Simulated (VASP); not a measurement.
# Ti3Sn (P4/mmm) in VASP: a series of runs

The runs below take Ti3Sn through single point, with PBEsol.

Everything below comes from runs of VASP 6.6.1. Logs are shortened: lines on timing, memory, paths and dates and some standing lists are left out, and cuts for length are marked.

**1. The cell of the first run**

The structure is tetragonal, space group P4/mmm (No. 123). Conventional cell: a = 4.157 Å, b = 4.157 Å, c = 4.129 Å, α = 90.00°, β = 90.00°, γ = 90.00°. Within 3.9 Å of Ti (site symmetry 4/mmm) lie 8 Ti at 2.93 Å and 4 Sn at 2.94 Å. Within 3.9 Å of Ti (site symmetry mmm) lie 8 Ti at 2.93 to 2.94 Å and 4 Sn at 2.93 Å. Sn (site symmetry 4/mmm) has 12 Ti at 2.93 to 2.94 Å within 3.9 Å.

**2. Single point, PBEsol**

Input file INCAR:

```
PREC = Accurate
ENCUT = 520
EDIFF = 1E-7
ISMEAR = 1
SIGMA = 0.05
LREAL = F
LASPH = T
NELM = 60
ALGO = Normal
ISIF = 2
LWAVE = F
LCHARG = T
GGA = PS
LELF = T
LVHAR = T
NBANDS = 33
```

Input file KPOINTS:

```
Automatic mesh
0
Gamma
  8 8 8
```

Input file POSCAR:

```
Ti3Sn
1.0
    4.1569290000      0.0000000000      0.0000000000
    0.0000000000      4.1569290000      0.0000000000
    0.0000000000      0.0000000000      4.1292161400
Ti Sn
3 1
Direct
    0.5000000000      0.5000000000      0.0000000000
    0.5000000000      0.0000000000      0.5000000000
    0.0000000000      0.5000000000      0.5000000000
    0.0000000000      0.0000000000      0.0000000000
```

Potentials or basis: VASP PAW PBE potentials, release 64 (Ti_sv, Sn_d).

Run with:

```sh
> cat potpaw_PBE.64/Ti_sv/POTCAR potpaw_PBE.64/Sn_d/POTCAR > POTCAR
> mpirun -np 1 vasp_std > vasp.out
```

OUTCAR:

```text
PREC = Accurate
   ENCUT = 520
   EDIFF = 1E-7
   ISMEAR = 1
   LREAL = F
   LASPH = T
   NELM = 60
   ISIF = 2
   GGA = PS

 ion  position               nearest neighbor table
   1  0.500  0.500  0.000-   4 2.94   4 2.94   4 2.94   4 2.94
   2  0.500  0.000  0.500-   4 2.93   4 2.93   4 2.93   4 2.93
   3  0.000  0.500  0.500-   4 2.93   4 2.93   4 2.93   4 2.93
   4  0.000  0.000  0.000-   2 2.93   3 2.93   2 2.93   3 2.93   3 2.93   3 2.93   2 2.93   2 2.93
                             1 2.94   1 2.94   1 2.94   1 2.94

  LATTYP: Found a simple tetragonal cell.
 ALAT       =     4.1569290000
 C/A-ratio  =     0.9933333333

  Lattice vectors:

 A1 = (   4.1569290000,   0.0000000000,   0.0000000000)
 A2 = (   0.0000000000,   4.1569290000,   0.0000000000)
 A3 = (   0.0000000000,   0.0000000000,   4.1292161400)

Analysis of symmetry for initial positions (statically):
=====================================================================
 Subroutine PRICEL returns:
 Original cell was already a primitive cell.

 Routine SETGRP: Setting up the symmetry group for a
 simple tetragonal supercell.

 Subroutine GETGRP returns: Found 16 space group operations
 (whereof 16 operations were pure point group operations)
 out of a pool of 16 trial point group operations.

The static configuration has the point symmetry D_4h.

Analysis of symmetry for dynamics (positions and initial velocities):
=====================================================================
 Subroutine PRICEL returns:
 Original cell was already a primitive cell.

 Routine SETGRP: Setting up the symmetry group for a
 simple tetragonal supercell.

 Subroutine GETGRP returns: Found 16 space group operations
 (whereof 16 operations were pure point group operations)
 out of a pool of 16 trial point group operations.

The dynamic configuration has the point symmetry D_4h.

 Subroutine INISYM returns: Found 16 space group operations
 (whereof 16 operations are pure point group operations),
 and found     1 'primitive' translations

----------------------------------------------------------------------------------------

                                     Primitive cell

  volume of cell :      71.3531

[... 88 lines left out ...]
   LSORBIT =      F    spin-orbit coupling
   LASPH  =      T    aspherical Exc in radial PAW
   ENCUT  =  520.0 eV  38.22 Ry    6.18 a.u.   7.73  7.73  7.68*2*pi/ulx,y,z
   NELM   =     60;   NELMIN=  2; NELMDL= -5     # of ELM steps
   EDIFF  = 0.1E-06   stopping-criterion for ELM
   LREAL  =      F    real-space projection
   EDIFFG = 0.1E-05   stopping-criterion for IOM
   NSW    =      0    number of steps for IOM
   IBRION =     -1    ionic relax: 0-MD 1-quasi-New 2-CG
   NFREE  =      0    steps in history (QN), initial steepest desc. (CG)
   ISIF   =      2    stress and relaxation
   ISYM   =      2    0-nonsym 1-usesym 2-fastsym
   POTIM  = 0.5000    time-step for ionic-motion
   TEBEG  =    0.0;   TEEND  =   0.0 temperature during run
   PSTRESS=    0.0 pullay stress
   NELECT =      50.0000    total number of electrons
   NUPDOWN=      -1.0000    fix difference up-down
   EMIN   =  10.00;   EMAX   =-10.00  energy-range for DOS
   EFERMI =   0.00;   METHOD = LEGACY
   ISMEAR =     1;   SIGMA  =   0.05  broadening in eV -4-tet -1-fermi 0-gaus
   EFERMI_NEDOS =   21; number of points for ismear=-14 and -15
   IALGO  =     38    algorithm
   IMIX   =      4    mixing-type and parameters
     AMIX     =   0.40;   BMIX     =  1.00
     AMIX_MAG =   1.60;   BMIX_MAG =  1.00
  volume/ion in A,a.u.               =      17.84       120.38
  Fermi-wavevector in a.u.,A,eV,Ry     =   1.454099  2.747848 28.768200  2.114403
  Thomas-Fermi vector in A             =   2.571289
   LORBIT       =      0    0 simple, 1 ext, 2 COOP (PROOUT), +10 PAW based schemes
   GGA     = PS    functional components
   LHFCALC =     F    Hartree Fock is set to
   AEXX    =    0.0000 exact exchange contribution
   IVDW    =     0    specifies the selected vdW correction
   LEPSILON=     F    determine dielectric tensor
   LRPA    =     F    only Hartree local field effects (RPA)
 non-spin polarized calculation
 Methfessel and Paxton  Order N= 1 SIGMA  =   0.05
  energy-cutoff  :      520.00
  volume of cell :       71.35
 maximum number of plane-waves:      1956
 NGX is ok and might be reduce to    32
   NGX = 15   NGY = 15   NGZ = 15

 number of electron      49.9999981 magnetization

 Free energy of the ion-electron system (eV)
  ---------------------------------------------------
  ext. energy  EPLUGINS =         0.00000000
  ---------------------------------------------------
  free energy    TOTEN  =       -30.49987113 eV

  energy without entropy =      -30.49940607  energy(sigma->0) =      -30.49971611

 E-fermi :   9.3516     XC(G=0): -11.7903

 val. band max:        9.3490874970   @ k =   0.1250   0.0000   0.1250
 cond. band min:       9.3641801831   @ k =   0.3750   0.2500   0.1250
 fundamental gap:      0.0150926860
 Fermi energy:         9.3516325160

 k-point     1 :       0.0000    0.0000    0.0000
  band No.  band energies     occupation
      1     -47.2451      2.00000
      2     -47.1363      2.00000
      3     -47.1294      2.00000
      4     -23.7721      2.00000
      5     -23.7693      2.00000
      6     -23.7693      2.00000
[... 853 lines left out ...]
     32      11.4479      0.00000
     33      11.9112      0.00000

 [... further k-points ...]

------------------------ aborting loop because EDIFF is reached ----------------------------------------

  FORCE on cell =-STRESS in cart. coord.  units (eV):
  Direction    XX          YY          ZZ          XY          YZ          ZX
  --------------------------------------------------------------------------------------
  -------------------------------------------------------------------------------------
  Total       -1.3581041     -1.3581041     -1.3503194      0.0000000     -0.0000000     -0.0000000
  in kB      -30.4951528    -30.4951528    -30.3203524      0.0000000     -0.0000000     -0.0000000
  external PRESSURE =     -30.4368860 kB  Pullay stress =       0.0000000 kB

 VOLUME and BASIS-vectors are now :
 -----------------------------------------------------------------------------
  energy-cutoff  :      520.00
  volume of cell :       71.35
      direct lattice vectors                 reciprocal lattice vectors
     4.156929000  0.000000000  0.000000000     0.240562203  0.000000000  0.000000000
     0.000000000  4.156929000  0.000000000     0.000000000  0.240562203  0.000000000
     0.000000000  0.000000000  4.129216140     0.000000000  0.000000000  0.242176715

 POSITION                                       TOTAL-FORCE (eV/Angst)
 -----------------------------------------------------------------------------------
      2.07846      2.07846      0.00000         0.000000      0.000000      0.000000
      2.07846      0.00000      2.06461         0.000000      0.000000      0.000000
      0.00000      2.07846      2.06461         0.000000      0.000000      0.000000
      0.00000      0.00000      0.00000         0.000000      0.000000      0.000000
 -----------------------------------------------------------------------------------
    total drift:                                0.000000     -0.000000     -0.000000

  FREE ENERGIE OF THE ION-ELECTRON SYSTEM (eV)
  ---------------------------------------------------
  free  energy   TOTEN  =       -30.4998711323 eV

  energy  without entropy=      -30.4994060680  energy(sigma->0) =      -30.49971611
```

Run time: 3.9 min. Hardware: 1 thread of Intel Xeon 8259CL, shared host; peak memory 0.28 GiB.

Results:

```
Free energy            : -30.4999 eV
Pressure               : -3.0 GPa
Band gap on the k mesh : zero (bands 25 and 26 overlap by 0.88 eV)
```

Caveat: the cell stands under tension; the PAW data sets were made with another functional, which shifts forces and pressure a little; spin-orbit coupling is left out, which moves the levels of the heavy elements.

**3. Single point, PBEsol**

This run uses another cell than the first one, of 18.08 Å³/atom.

Input file INCAR:

```
SYSTEM = Ti3Sn
ALGO     = Normal         ! electronic algorithm
EDIFF    = 1E-7           ! SCF threshold, eV
ENCUT    = 520            ! plane-wave cutoff, eV
GGA      = PS             ! functional
ISIF     = 2              ! what is computed and relaxed
ISMEAR   = 1              ! smearing method
LASPH    = .True.         ! aspherical terms in the spheres
LCHARG   = .False.        ! write CHGCAR
LREAL    = .False.        ! projectors in reciprocal space
LWAVE    = .False.        ! write WAVECAR
NBANDS   = 33             ! bands
NELM     = 80             ! most SCF steps
PREC     = Accurate       ! precision mode
SIGMA    = 0.05           ! smearing width, eV
```

Input file KPOINTS:

```
k-points
0
Gamma
  8 8 8
  0 0 0
```

POSCAR: that of step 2 with these lines changed.

```diff
@@ -4,3 +4,3 @@
     0.0000000000      4.1569290000      0.0000000000
-    0.0000000000      0.0000000000      4.1292161400
+    0.0000000000      0.0000000000      4.1846418600
 Ti Sn
```

Potentials or basis: VASP PAW PBE potentials, release 64 (Ti_sv, Sn_d).

Run with:

```sh
> cat potpaw_PBE.64/Ti_sv/POTCAR potpaw_PBE.64/Sn_d/POTCAR > POTCAR
> mpirun -np 1 vasp_std > vasp.out
```

It took 3.5 min on 1 thread of Intel Xeon 8259CL, shared host; peak memory 0.28 GiB.

It converged, with:

```yaml
Free_energy: -30.4778 eV
Pressure: -4.5 GPa
Band_gap_on_the_k_mesh: zero (bands 25 and 26 overlap by 0.84 eV)
```

Levels at points of the mesh, in eV from the Fermi level:
```
           k point  band 22  band 23  band 24  band 25  band 26  band 27  band 28  band 29
(0.00, 0.00, 0.00)    -1.12    -1.12    -1.11    -0.48    -0.39    -0.39     1.45     1.48
(0.50, 0.00, 0.00)    -1.85    -0.69    -0.55     0.32     0.35     0.57     0.81     1.54
(0.50, 0.50, 0.00)    -1.57    -0.50    -0.37    -0.37     0.49     0.49     1.29     1.31
(0.00, 0.00, 0.50)    -1.86    -0.70    -0.56     0.35     0.35     0.52     0.80     1.52
(0.50, 0.00, 0.50)    -1.60    -0.46    -0.36    -0.36     0.51     0.52     1.27     1.30
(0.50, 0.50, 0.50)    -1.98    -1.98    -1.98     0.45     0.45     0.49     0.57     1.54
```

Caveat: the cell stands under tension; the PAW data sets were made with another functional, which shifts forces and pressure a little; spin-orbit coupling is left out, which moves the levels of the heavy elements.

**4. Single point, PBEsol**

This run uses another cell than the first one, of 18.20 Å³/atom.

Input file INCAR:

```
  ALGO = Normal
  EDIFF = 1E-7
  ENCUT = 520
  GGA = PS
  ISIF = 2
  ISMEAR = 1
  LASPH = T
  LCHARG = F
  LREAL = F
  LWAVE = F
  NBANDS = 33
  NELM = 100
  PREC = Accurate
  SIGMA = 0.05
```

Input file KPOINTS:

```
k-points
0
Gamma
  8 8 8
```

POSCAR: that of step 3 with these lines changed.

```diff
@@ -4,3 +4,3 @@
     0.0000000000      4.1569290000      0.0000000000
-    0.0000000000      0.0000000000      4.1846418600
+    0.0000000000      0.0000000000      4.2123547200
 Ti Sn
```

Run with:

```sh
> cat potpaw_PBE.64/Ti_sv/POTCAR potpaw_PBE.64/Sn_d/POTCAR > POTCAR
> mpirun -np 1 vasp_std > vasp.out
```

Run time: 3.6 min. Hardware: 1 thread of Intel Xeon 8259CL, shared host; peak memory 0.28 GiB.

The run converged. Its results:

| Quantity | Value |
| --- | --- |
| Free energy | -30.4635 eV |
| Pressure | -5.2 GPa |
| Band gap on the k mesh | zero (bands 25 and 26 overlap by 0.80 eV) |

Stress tensor (GPa, compression positive):
```
-5.10  0.00  0.00
 0.00 -5.10  0.00
 0.00  0.00 -5.27
```

Levels at points of the mesh, in eV from the Fermi level:
| k point | band 23 | band 24 | band 25 | band 26 | band 27 | band 28 |
| --- | --- | --- | --- | --- | --- | --- |
| (0.00, 0.00, 0.00) | -1.11 | -1.09 | -0.54 | -0.36 | -0.36 | 1.42 |
| (0.50, 0.00, 0.00) | -0.67 | -0.54 | 0.30 | 0.36 | 0.58 | 0.80 |
| (0.50, 0.50, 0.00) | -0.51 | -0.36 | -0.36 | 0.47 | 0.47 | 1.29 |
| (0.00, 0.00, 0.50) | -0.69 | -0.56 | 0.35 | 0.35 | 0.48 | 0.80 |
| (0.50, 0.00, 0.50) | -0.45 | -0.36 | -0.36 | 0.51 | 0.53 | 1.24 |
| (0.50, 0.50, 0.50) | -1.97 | -1.97 | 0.44 | 0.44 | 0.51 | 0.56 |

Caveat: the cell stands under tension; the PAW data sets were made with another functional, which shifts forces and pressure a little; spin-orbit coupling is left out, which moves the levels of the heavy elements.

**5. Overview**

| cell | gap on the mesh (eV) | pressure (GPa) |
| --- | --- | --- |
| a = 4.157, b = 4.157, c = 4.129 Å, 4 atoms | none | -3.0 |
| a = 4.157, b = 4.157, c = 4.185 Å, 4 atoms | none | -4.5 |
| a = 4.157, b = 4.157, c = 4.212 Å, 4 atoms | none | -5.2 |

Alike in all rows: task single point; level PBEsol; potentials or basis VASP PAW PBE potentials, release 64 (Ti_sv, Sn_d); no spin polarisation; k mesh 8 × 8 × 8; cutoff (eV) 520; smearing methfessel-paxton 0.05 eV.

Caveats: the cell stands under tension; the PAW data sets were made with another functional, which shifts forces and pressure a little; spin-orbit coupling is left out, which moves the levels of the heavy elements.

Absolute energies hang on the potentials; compare differences alone.
